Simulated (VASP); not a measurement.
# Pb₅Se₅Cl: adsorption on a surface

Pb₅Se₅Cl, slab, 11 atoms in the cell. RPBE with D3; PAW potentials Pb_d, Se, Cl (PBE set).

Crystal: PbSe, Fm-3m; Vacuum (Å): 16; k-point spacing in the plane (1/Å): 0.3; Face: (1 1 0); Atomic planes: 5; Dipole correction: yes; Starting cell: bulk cell relaxed first with the same functional; Adsorbate: Cl; Site: top; Surface cell: 1, 1; Vacuum around the gas molecule (Å): 13.

## Input

INCAR.step1:
```
PREC     = Accurate       # precision mode
ENCUT    = 470            # plane-wave cutoff, eV
EDIFF    = 1E-6           # SCF threshold, eV
ISMEAR   = 0              # smearing method
SIGMA    = 0.01           # smearing width, eV
LREAL    = False          # projectors in reciprocal space
LASPH    = True           # aspherical terms in the spheres
ALGO     = Normal         # electronic algorithm
NELM     = 120            # most SCF steps
LWAVE    = False          # write WAVECAR
LCHARG   = False          # write CHGCAR
GGA      = RP             # functional
IVDW     = 11             # dispersion correction
IBRION   = 2              # ionic algorithm
NSW      = 40             # ionic steps
EDIFFG   = -0.01          # ionic threshold
ISYM     = 0             
```

INCAR.step2, as INCAR.step1 but for:
```
- SIGMA = 0.01
- LREAL = False
- IBRION = 2
- NSW = 40
- EDIFFG = -0.01
- ISYM = 0
+ SIGMA = 0.02
+ LREAL = Auto
+ KPAR = 4
+ LVHAR = True
+ LVACPOTAV = True
+ LDIPOL = True
+ IDIPOL = 3
+ DIPOL = 0.5 0.5 0.5
+ AMIN = 0.01
```

INCAR.step3, as INCAR.step2 but for:
```
+ ISPIN = 2
+ MAGMOM = 0 0 0 0 0 0 0 0 0 0 1
```

KPOINTS.step1:
```
Automatic mesh
0
Gamma
  1 1 1
  0 0 0
```

KPOINTS.step2:
```
Automatic mesh
0
Gamma
  5 4 1
  0 0 0
```

POSCAR.step1:
```
Cl
1.0
   15.0000000000      0.0000000000      0.0000000000
    0.0000000000     15.3000000000      0.0000000000
    0.0000000000      0.0000000000     15.6000000000
Cl
2
Direct
    0.5000000000      0.5000000000      0.4358974359
    0.5000000000      0.5000000000      0.5641025641
```

POSCAR.step2:
```
PbSe
1.0
    4.4083757141      0.0000000000      0.0000000000
    0.0000000000      6.2343847229      0.0000000000
    0.0000000000      0.0000000000     24.8167514279
Pb Se
5 5
Direct
    0.2500000000      0.2500000000      0.3223629017
    0.7500000000      0.7500000000      0.4111814508
    0.2500000000      0.2500000000      0.5000000000
    0.7500000000      0.7500000000      0.5888185492
    0.2499999999      0.2500000000      0.6776370983
    0.2500000000      0.7500000000      0.3223629017
    0.7500000000      0.2500000000      0.4111814508
    0.2500000000      0.7500000000      0.5000000000
    0.7500000000      0.2500000000      0.5888185492
    0.2499999999      0.7500000000      0.6776370983
```

POSCAR.step3:
```
Pb5Se5Cl
1.0
    4.4083757141      0.0000000000      0.0000000000
    0.0000000000      6.2343847229      0.0000000000
    0.0000000000      0.0000000000     27.2471514277
Pb Se Cl
5 5 1
Direct
    0.2500000000      0.2500000000      0.2936086740
    0.7500000000      0.7500000000      0.3745047582
    0.2500000000      0.2500000000      0.4554008424
    0.7500000000      0.7500000000      0.5362969267
    0.2499999999      0.2500000000      0.6171930109
    0.2500000000      0.7500000000      0.2936086740
    0.7500000000      0.2500000000      0.3745047582
    0.2500000000      0.7500000000      0.4554008424
    0.7500000000      0.2500000000      0.5362969267
    0.2499999999      0.7500000000      0.6171930109
    0.2499999999      0.2500000000      0.7063913260
```

Commands (each step's output is kept before the next begins):
```
cat potpaw_PBE.64/Cl/POTCAR > POTCAR
cp INCAR.step1 INCAR
cp KPOINTS.step1 KPOINTS
cp POSCAR.step1 POSCAR
mpirun -np 4 vasp_gam > vasp.out
cat potpaw_PBE.64/Pb_d/POTCAR potpaw_PBE.64/Se/POTCAR > POTCAR
rm WAVECAR CHG
cp INCAR.step2 INCAR
cp KPOINTS.step2 KPOINTS
cp POSCAR.step2 POSCAR
mpirun -np 4 vasp_std > vasp.out
cat potpaw_PBE.64/Pb_d/POTCAR potpaw_PBE.64/Se/POTCAR potpaw_PBE.64/Cl/POTCAR > POTCAR
rm WAVECAR CHG
cp INCAR.step3 INCAR
cp POSCAR.step3 POSCAR
mpirun -np 4 vasp_std > vasp.out
```

## Result

- Adsorption energy (eV per adsorbate): -0.56
- Height over the top plane (Å): 2.43
- Shortest bond to the surface (Å): 2.43
- Moved sideways (Å): 0.00

Limits: Cl on the (110) face, one per 1×1 surface cell, energies counted from the clean slab and half a Cl₂ molecule; the atoms keep their starting positions, so the number serves for convergence, not as the relaxed result.

VASP 6.6.1 took 916 s on 4 cores (Intel Xeon Platinum 8559C (Emerald Rapids)), a shared host.
